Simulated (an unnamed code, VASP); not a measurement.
**TiS2: VASP beside the unnamed code**

Aim: how closely do two programs agree when they are given the same cell, functional and k mesh? The cell is taken from a series of VASP runs on this material, whose earlier steps may have relaxed, scaled or displaced it; both programs get it as it stands.

Calculated with the unnamed code; plane waves, with VASP 6.6.1 beside it; band structure at PBE and band structure at PBE, spin-orbit coupling.

## (1) Starting point

Symmetry: P-3m1, No. 164, trigonal system. The conventional cell has a = 3.412 Å, b = 3.412 Å, c = 5.695 Å, α = 90.00°, β = 90.00°, γ = 120.00°. Nearest to Ti lie 6 S at 2.42 Å. Nearest to S lie 3 Ti at 2.42 Å. Farther neighbours and most contacts between anions are not listed.

## (2) the unnamed code: band structure, PBE

The unnamed code runs on its default PAW (the set named soft_2) files.

A single point gives forces, pressure and levels at one fixed geometry, so differences don't come from the geometry; what else differs is listed under the comparison.

input.yaml reads:

```yaml
crystal:
  lattice:
    - [3.41200014, 0.0, 0.0]
    - [-1.70600007, 2.954878799, 0.0]
    - [0.0, 0.0, 5.695]
  atoms:
    - { symbol: Ti, position: [0.0, 0.0, 0.0] }
    - { symbol: S, position: [0.333333333, 0.666666667, 0.2482062138] }
    - { symbol: S, position: [0.666666667, 0.333333333, 0.7517937862] }
hamiltonian:
  xc: pbe
  pseudopotentials: { kind: paw }
kpoints:
  mp_grid: { grid: [14, 14, 8] }
  band_path:
    path:
      - [0.0, 0.0, 0.0]
      - [0.15217, 0.0, 0.0]
      - [0.30435, 0.0, 0.0]
      - [0.47826, 0.0, 0.0]
      - [0.46377, 0.07246, 0.0]
      - [0.4058, 0.18841, 0.0]
      - [0.35507, 0.28986, 0.0]
      - [0.28986, 0.28986, 0.0]
      - [0.17391, 0.17391, 0.0]
      - [0.07246, 0.07246, 0.0]
      - [0.0, 0.0, 0.04348]
      - [0.0, 0.0, 0.19565]
      - [0.0, 0.0, 0.34783]
      - [0.0, 0.0, 0.5]
      - [0.15217, 0.0, 0.5]
      - [0.32609, 0.0, 0.5]
      - [0.47826, 0.0, 0.5]
      - [0.45652, 0.08696, 0.5]
      - [0.4058, 0.18841, 0.5]
      - [0.35507, 0.28986, 0.5]
      - [0.27536, 0.27536, 0.5]
      - [0.17391, 0.17391, 0.5]
      - [0.05797, 0.05797, 0.5]
      - [0.5, 0.0, 0.45652]
      - [0.5, 0.0, 0.30435]
      - [0.5, 0.0, 0.13043]
      - [0.33333, 0.33333, 0.0]
      - [0.33333, 0.33333, 0.17391]
      - [0.33333, 0.33333, 0.32609]
      - [0.33333, 0.33333, 0.5]
    npoints: 1
scf:
  occupations: { method: gaussian, width: 0.02 }
  n_extra_bands: 7
output:
  forces: true
  stress: true
  eigenvalues: true
```

On the command line:

```sh
$ dft run input.yaml --threads 2 --pin off --max-ram 4608MiB --backend cpu --events-out ev --progress --plain --runs-dir out
```

Numbers of over 12 decimals in the logs are rounded to 6 here.

The log of the run:

```text
scf.n_extra_bands = 7 over 12 filled bands (N_el = 24.0): the run solves 19 bands
Engine: dft, aarch64-unknown-linux-gnu
Pseudopotentials: kind: paw
Pseudopotential: Ti, paw, valence charge 12, recommended cutoff 420 eV (normal), Ti.paw
Pseudopotential: S, paw, valence charge 6, recommended cutoff 420 eV (normal), S.paw
Functional definition: PBE
  parameter kappa = 0.804
  parameter beta = 0.066725
  exchange = pbe_x(kappa = kappa, mu = beta*pi^2/3)
  correlation = pbe_c(beta = beta)
Crystal: 3 atoms, lattice volume = 57.417 Å³
Basis set: ecut = 420 eV, 1123 PW (Γ), exchange–correlation on 48×48×80 points (8 copies of the dense FFT grid, shifted against one another)
Bands: 19, of which v1, the nominal top of the filled ones, is band 12 counted from 1 (11 counted from 0)
Symmetry: 12 space group operations
Space group: P-3m1 (ITA 164), of the structure as read, at distance tolerance 3.9e-5 Å
k-points: 168 of 1568
Non-local potential: Ti, projectors of the file, l = 0: 3, l = 1: 2, l = 2: 3, l = 3: 1
Non-local potential: S, projectors of the file, l = 0: 2, l = 1: 2, l = 2: 2
PAW form: soft (Blöchl's): semilocal exchange-correlation on the pseudo side does not see the compensation charge
PAW one-centre angular grid: Ti, 590 points (default); XC on 64 Gauss nodes
PAW one-centre angular grid: S, 110 points (default); XC on 64 Gauss nodes
Initial density: superposition of atomic densities (neutral atoms: chi_scale 0, normalization atom), corrected by the library's trained network
Initial wavefunctions: pseudopotential atomic-orbital guess
Functional: x = pbe(κ = 0.804, μ = 0.219515), c = pbe(β = 0.066725)
SCF iter   1: F=—  HF=-4307.668915 eV  |F-HF|=—  |Δ(HF+E_count)|=         —  Δρ=4.02e-3  dr2=1.64e-2  ethr=1.77e-3  ⟨swp⟩=5.7  Hψ=16954  notcnv=0
preconditioner: auto → none  [insulator: Δε(μ)=0.023 eV  Ē_g=8.958 eV  σ=0.020 eV  W_gap=0.52  n_scr=10 (ndim 8)  ℏωp=19.6 eV  f_vac=0.009  D(μ)=0.27/eV (n_scr^D=0)  ε∞_Penn≈5.8]
SCF iter   2: F=—  HF=-4307.667175 eV  |F-HF|=—  |Δ(HF+E_count)|=   1.74e-3  Δρ=1.91e-3  dr2=3.43e-3  ethr=6.85e-5  ⟨swp⟩=2.0  Hψ=5239  notcnv=0  defer=299
SCF iter   3: F=—  HF=-4307.667064 eV  |F-HF|=—  |Δ(HF+E_count)|=   1.11e-4  Δρ=3.52e-4  dr2=2.40e-4  ethr=1.43e-5  ⟨swp⟩=2.7  Hψ=4397  notcnv=0  defer=336
SCF iter   4: F=—  HF=-4307.667025 eV  |F-HF|=—  |Δ(HF+E_count)|=   3.91e-5  Δρ=1.17e-4  dr2=8.20e-6  ethr=1.00e-6  ⟨swp⟩=2.0  Hψ=3860  notcnv=0  defer=336
SCF iter   5: F=—  HF=-4307.667048 eV  |F-HF|=—  |Δ(HF+E_count)|=   2.32e-5  Δρ=1.74e-5  dr2=5.30e-7  ethr=3.42e-8  ⟨swp⟩=2.1  Hψ=4187  notcnv=0  defer=336
SCF iter   6: F=-4307.667048 eV  HF=-4307.667048 eV  |F-HF|=3.79e-9  |Δ(HF+E_count)|=   8.57e-9  Δρ=3.58e-6  dr2=4.39e-9  ethr=4.17e-10  ⟨swp⟩=9.2  Hψ=15275  notcnv=0
SCF 1 converged in 6 iterations: F = -4307.667048 eV  dr2 = 4.39e-9
  greatest PAW one-centre occupation: 0.999 electrons in one spin orbital (limit 2), on the Ti atom at site 0 (counted from 0), in its partial waves of l = 0
NSCF: frozen V_eff on 30 k-points
SCF converged after 6 iterations
Free energy (F): -4307.667048 eV
Harris-Foulkes:  -4307.667048 eV  (|F-HF|=3.79e-9)
Internal energy: -4307.666972 eV  (E = F + TS)
E sigma→0 (E₀):  -4307.667010 eV
Entropy (-TS):   -0.000077 eV (-0.026 meV/atom)
Fermi energy:    7.800877 eV
--- Per-component energies (eV) ---
  E_band       = -215.110813
  E_kinetic    = 485.422872
  E_local      = -1577.981263  (includes V_loc(G=0)·N_el)
  E_nonlocal   = 62.712315
  E_hartree    = 645.572914
  E_xc         = -292.522456
  E_vxc        = -297.907784  (∫ρ·V_xc dr)
  E_paw        = -2246.795119  (= ΣΔE_a)
  E_vpaw       = -178.502611  (= ΣTr[D̂ρ^β])
  E_aug_tail   = 0.000134  (compensation charges beyond the density's cutoff)
  E_ewald      = -1384.076368
  E_smearing   = -0.000077  (= −TS)
  E_closure    = -0.000000  (closes the sum)
  Σ components = -4307.667048   (vs F -4307.667048, Δ=0.00e0)
--- Forces (eV/Å), atoms counted from 1 ---
  atom   1  Ti     0.00000000     0.00000000     0.00000000
  atom   2  S      0.00000000    -0.00000000    -0.01884128
  atom   3  S      0.00000000     0.00000000     0.01884128
  max |Σ_I F_I| component: 0.00e0 eV/Å
--- Stress (GPa, compression-positive) ---
        0.598090       0.000000      -0.000000
        0.000000       0.598090      -0.000000
       -0.000000       0.000000       1.968907
  P = ⅓ Tr σ = 1.0550 GPa (10.550 kbar)
--- Band table (eV; the first three rows and the last of 168) ---
  k-point 0: bands = [... 8 lower, 4.9784, 7.7649, 7.8554, 7.8554, 8.2736, 8.2736, 8.7248, 11.2764, ... 3 higher]
  k-point 1: bands = [... 8 lower, 4.9845, 7.3781, 7.8296, 7.8296, 8.2715, 8.2715, 8.9139, 11.3186, ... 3 higher]
  k-point 2: bands = [... 8 lower, 4.9993, 6.6264, 7.7691, 7.7691, 8.2656, 8.2656, 9.1435, 11.4207, ... 3 higher]
  k-point 167: bands = [... 8 lower, 4.1057, 4.7924, 5.5540, 5.6844, 8.8784, 9.2755, 9.3222, 11.2388, ... 3 higher]
```

Elapsed: 9.2 s, on 2 threads of Arm Neoverse N1, shared host; peak memory 0.43 GiB; 18 s of CPU time.

## (3) VASP: band structure, PBE

The same cell, functional, mesh and smearing now go to VASP, with its own data sets and cutoff.

Lines of VASP's logs that name or quote its potential files are left out.

INCAR reads:

```
SYSTEM = TiS2
PREC = Accurate
ENCUT = 400
EDIFF = 1E-06
NELM = 100
ISMEAR = 0
SIGMA = 0.02
LREAL = .FALSE.
ALGO = Normal
GGA = PE
NBANDS = 25
LASPH = .TRUE.
LORBIT = 11
LWAVE = .FALSE.
LCHARG = .FALSE.
KPAR = 4
ISIF = 2
```

POSCAR reads:

```
TiS2
1.0
    3.4120001400      0.0000000000      0.0000000000
   -1.7060000700      2.9548787990      0.0000000000
    0.0000000000      0.0000000000      5.6950000000
Ti S
1 2
Direct
    0.0000000000      0.0000000000      0.0000000000
    0.3333333330      0.6666666670      0.2482062138
    0.6666666670      0.3333333330      0.7517937862
```

KPOINTS reads:

```
Automatic mesh
0
Gamma
14 14 8
0 0 0
```

KPOINTS_OPT reads:

```
Line mode
24
Line-mode
Reciprocal
  0.00000000   0.00000000   0.00000000 GAMMA
  0.50000000   0.00000000   0.00000000 M

  0.50000000   0.00000000   0.00000000 M
  0.33333333   0.33333333   0.00000000 K

  0.33333333   0.33333333   0.00000000 K
  0.00000000   0.00000000   0.00000000 GAMMA

  0.00000000   0.00000000   0.00000000 GAMMA
  0.00000000   0.00000000   0.50000000 A

  0.00000000   0.00000000   0.50000000 A
  0.50000000   0.00000000   0.50000000 L

  0.50000000   0.00000000   0.50000000 L
  0.33333333   0.33333333   0.50000000 H

  0.33333333   0.33333333   0.50000000 H
  0.00000000   0.00000000   0.50000000 A

  0.50000000   0.00000000   0.50000000 L
  0.50000000   0.00000000   0.00000000 M

  0.33333333   0.33333333   0.00000000 K
  0.33333333   0.33333333   0.50000000 H
```

Potentials, in the order of the species: Ti_sv and S (PBE family, release 64).

On the command line:

```sh
$ mpirun -np 4 vasp_std
```

The log of the run:

```text
[banner, memory and clock lines left out]
running    4 mpi-ranks, on    1 nodes
 distrk:  each k-point on    1 cores,    4 groups
 distr:  one band on    1 cores,    1 groups

 POSCAR found type information on POSCAR TiS
 POSCAR found :  2 types and       3 ions
 LDA part: xc-table for (Slater+PW92), standard interpolation
 POSCAR, INCAR and KPOINTS ok, starting setup
 FFT: planning ... GRIDC
 FFT: planning ... GRID_SOFT
 FFT: planning ... GRID
 WAVECAR not read
 entering main loop
       N       E                     dE             d eps       ncg     rms          rms(c)
DAV:   1     0.184615962639E+03    0.18462E+03   -0.94946E+03  8408   0.805E+02
DAV:   2    -0.806533003604E+01   -0.19268E+03   -0.18220E+03  9328   0.247E+02
DAV:   3    -0.232346474651E+02   -0.15169E+02   -0.14975E+02 11102   0.730E+01
DAV:   4    -0.237346824021E+02   -0.50003E+00   -0.49860E+00 10735   0.126E+01
DAV:   5    -0.237472307387E+02   -0.12548E-01   -0.12546E-01 11086   0.190E+00    0.145E+01
DAV:   6    -0.210170844465E+02    0.27301E+01   -0.22283E+01  8747   0.335E+01    0.107E+01
DAV:   7    -0.202337094742E+02    0.78337E+00   -0.15541E+01  9379   0.221E+01    0.611E+00
DAV:   8    -0.200034878587E+02    0.23022E+00   -0.29017E+00  9347   0.105E+01    0.291E+00
DAV:   9    -0.199274424631E+02    0.76045E-01   -0.73805E-01 10026   0.514E+00    0.732E-01
DAV:  10    -0.199268711909E+02    0.57127E-03   -0.51175E-02 10389   0.132E+00    0.392E-01
DAV:  11    -0.199259433395E+02    0.92785E-03   -0.35055E-03 10024   0.372E-01    0.201E-01
DAV:  12    -0.199255949147E+02    0.34842E-03   -0.13234E-03 10946   0.192E-01    0.618E-02
DAV:  13    -0.199256360015E+02   -0.41087E-04   -0.95720E-05  9151   0.681E-02    0.231E-02
DAV:  14    -0.199256281003E+02    0.79012E-05   -0.44969E-05 11986   0.365E-02    0.130E-02
DAV:  15    -0.199256287008E+02   -0.60052E-06   -0.25457E-06  9089   0.101E-02
   1 F= -.19925629E+02 E0= -.19925589E+02  d E =-.789301E-04
 Start KPOINTS_OPT (optional k-point list driver)
k-point batch [1-168\216]
       N       E                     dE             ncg
DAV:   1    -0.114657297483E+05   -0.96454E+05     8424
DAV:   2    -0.428937885677E+05   -0.31428E+05     9131
DAV:   3    -0.453379935981E+05   -0.24442E+04    11398
DAV:   4    -0.454187070778E+05   -0.80713E+02    10055
DAV:   5    -0.454209997985E+05   -0.22927E+01    10855
DAV:   6    -0.454210687555E+05   -0.68957E-01    10514
DAV:   7    -0.454210713565E+05   -0.26010E-02    10760
DAV:   8    -0.454210714694E+05   -0.11291E-03     9351
DAV:   9    -0.454210714741E+05   -0.46952E-05     7821
DAV:  10    -0.454210714746E+05   -0.50150E-06     5886
k-point batch [169-216\216]
       N       E                     dE             ncg
DAV:   1     0.524521241540E+05   -0.42024E+05     2408
DAV:   2     0.436824743888E+05   -0.87696E+04     2737
DAV:   3     0.430145582860E+05   -0.66792E+03     3186
DAV:   4     0.429950014032E+05   -0.19557E+02     2907
DAV:   5     0.429944492989E+05   -0.55210E+00     2981
DAV:   6     0.429944303110E+05   -0.18988E-01     2962
DAV:   7     0.429944295934E+05   -0.71764E-03     3086
DAV:   8     0.429944295622E+05   -0.31221E-04     2696
DAV:   9     0.429944295609E+05   -0.13074E-05     2315
DAV:  10     0.429944295607E+05   -0.13576E-06     1626
```

OUTCAR, selected parts (step 3):

```text
ion  position               nearest neighbor table
   1  0.000  0.000  0.000-   2 2.42   3 2.42   3 2.42   2 2.42   3 2.42   2 2.42
   2  0.333  0.667  0.248-   1 2.42   1 2.42   1 2.42
   3  0.667  0.333  0.752-   1 2.42   1 2.42   1 2.42

  LATTYP: Found a hexagonal cell.
 ALAT       =     3.4120001400
 C/A-ratio  =     1.6691089585

 Subroutine GETGRP returns: Found 12 space group operations
 (whereof 12 operations were pure point group operations)

The static configuration has the point symmetry D_3d.

 Found    168 irreducible k-points:

   k-points           NKPTS =    168   k-points in BZ     NKDIM =    168   number of bands    NBANDS=     25

   dimension x,y,z NGX =    24 NGY =   24 NGZ =   40
   dimension x,y,z NGXF=    48 NGYF=   48 NGZF=   80

   ENCUT  =  400.0 eV  29.40 Ry    5.42 a.u.   5.56  5.56  9.29*2*pi/ulx,y,z

   NELECT =      24.0000    total number of electrons

 k-points in reciprocal lattice and weights: Automatic mesh
   0.00000000  0.00000000  0.00000000       0.001
   0.07142857  0.00000000  0.00000000       0.004
   0.14285714  0.00000000  0.00000000       0.004
   0.21428571 -0.00000000  0.00000000       0.004
   0.28571429 -0.00000000  0.00000000       0.004
   0.35714286  0.00000000  0.00000000       0.004
   0.42857143 -0.00000000  0.00000000       0.004
   0.50000000  0.00000000  0.00000000       0.002
   0.07142857  0.07142857  0.00000000       0.004
[...]
0.28571429  0.28571429  0.50000000       0.004
   0.35714286  0.28571429  0.50000000       0.004

 average (electrostatic) potential at core
       1 -76.3582       2 -85.7238       3 -85.7238

 E-fermi :   5.4289

 k-point     1 :       0.0000    0.0000    0.0000
  band No.  band energies     occupation
    ...
      6      -6.6418      2.00000
      7       0.1013      2.00000
      8       2.6153      2.00000
      9       2.6153      2.00000
     10       5.3937      1.98731
     11       5.4886      0.00002
     12       5.4886      0.00002
     13       5.9026      0.00000
     14       5.9026      0.00000
     15       6.3505      0.00000
    ...

 k-point     2 :       0.0714    0.0000    0.0000
  band No.  band energies     occupation
    ...
      8       2.5016      2.00000
      9       2.6374      2.00000
     10       4.9284      2.00000
     11       5.1557      2.00000
     12       5.3996      1.96166
     13       6.0544      0.00000
     14       6.2127      0.00000
     15       6.4646      0.00000
     16       8.7561      0.00000
     17       8.8717      0.00000
    ...

 k-point     3 :       0.1429    0.0000    0.0000
  band No.  band energies     occupation
    ...
      8       2.2295      2.00000
      9       2.6957      2.00000
     10       3.9836      2.00000
     11       4.7106      2.00000
     12       5.2923      2.00000
     13       6.0292      0.00000
     14       6.5774      0.00000
     15       6.7040      0.00000
     16       8.6022      0.00000
     17       8.8299      0.00000
    ...

  Total        0.1379479      0.1379479      0.6549398      0.0000000     -0.0000000      0.0000000
  in kB        3.8493144      3.8493144     18.2755113      0.0000000     -0.0000000      0.0000000
  external PRESSURE =       8.6580467 kB  Pullay stress =       0.0000000 kB

  energy-cutoff  :      400.00
  volume of cell :       57.42
      direct lattice vectors                 reciprocal lattice vectors
     3.412000140  0.000000000  0.000000000     0.293083224  0.169211678  0.000000000
    -1.706000070  2.954878799  0.000000000     0.000000000  0.338423356  0.000000000
     0.000000000  0.000000000  5.695000000     0.000000000  0.000000000  0.175592625

 POSITION                                       TOTAL-FORCE (eV/Angst)
 -----------------------------------------------------------------------------------
      0.00000      0.00000      0.00000        -0.000000      0.000000      0.000000
     -0.00000      1.96992      1.41353        -0.000000     -0.000000     -0.003885
      1.70600      0.98496      4.28147         0.000000      0.000000      0.003885
 -----------------------------------------------------------------------------------
    total drift:                                0.000000     -0.000000     -0.000000

  FREE ENERGIE OF THE ION-ELECTRON SYSTEM (eV)
  ---------------------------------------------------
  free  energy   TOTEN  =       -19.9256287008 eV

  energy  without entropy=      -19.9255497707  energy(sigma->0) =      -19.92558924

 total charge
# of ion       s       p       d       tot
------------------------------------------
    1        2.187   6.193   1.798  10.177
    2        1.356   2.375   0.000   3.731
    3        1.356   2.375   0.000   3.731
--------------------------------------------------
tot          4.898  10.943   1.798  17.639

[... 3 further parts left out ...]
```

This run has no spin polarisation, so a moment on Ti, if there is one, isn't seen.

## (4) Differences

Known differences besides the potentials themselves: the cutoff is 420 eV in the unnamed code and 400 eV in VASP. Total energies have different zeros and are not compared.

Both answers:

```
      quantity  unnamed  VASP  difference
pressure (GPa)    1.06  0.87       +0.19
```

At this near-relaxed geometry the largest component of a force difference is 15 meV/Å. Levels from 3 eV below to 2 eV above the Fermi level differ by 4 meV r.m.s. and 10 meV at most; each VASP level is matched to the nearest of the unnamed code, which flatters the figure a little.

(Part 1 of 2 ends here.)

[Lines on the potential files, build, host, timing and source positions are cut from VASP's logs without a mark.]

[Logs are printed without paths, hosts, clocks, repeated set-up lines and the standing remarks that a program may print on its own settings, such as how far it seeks lower states.]

[Hosts, paths, dates, database ids (printed as entryN), source tags and the programs' standing remarks are cut or masked in the printed files.]
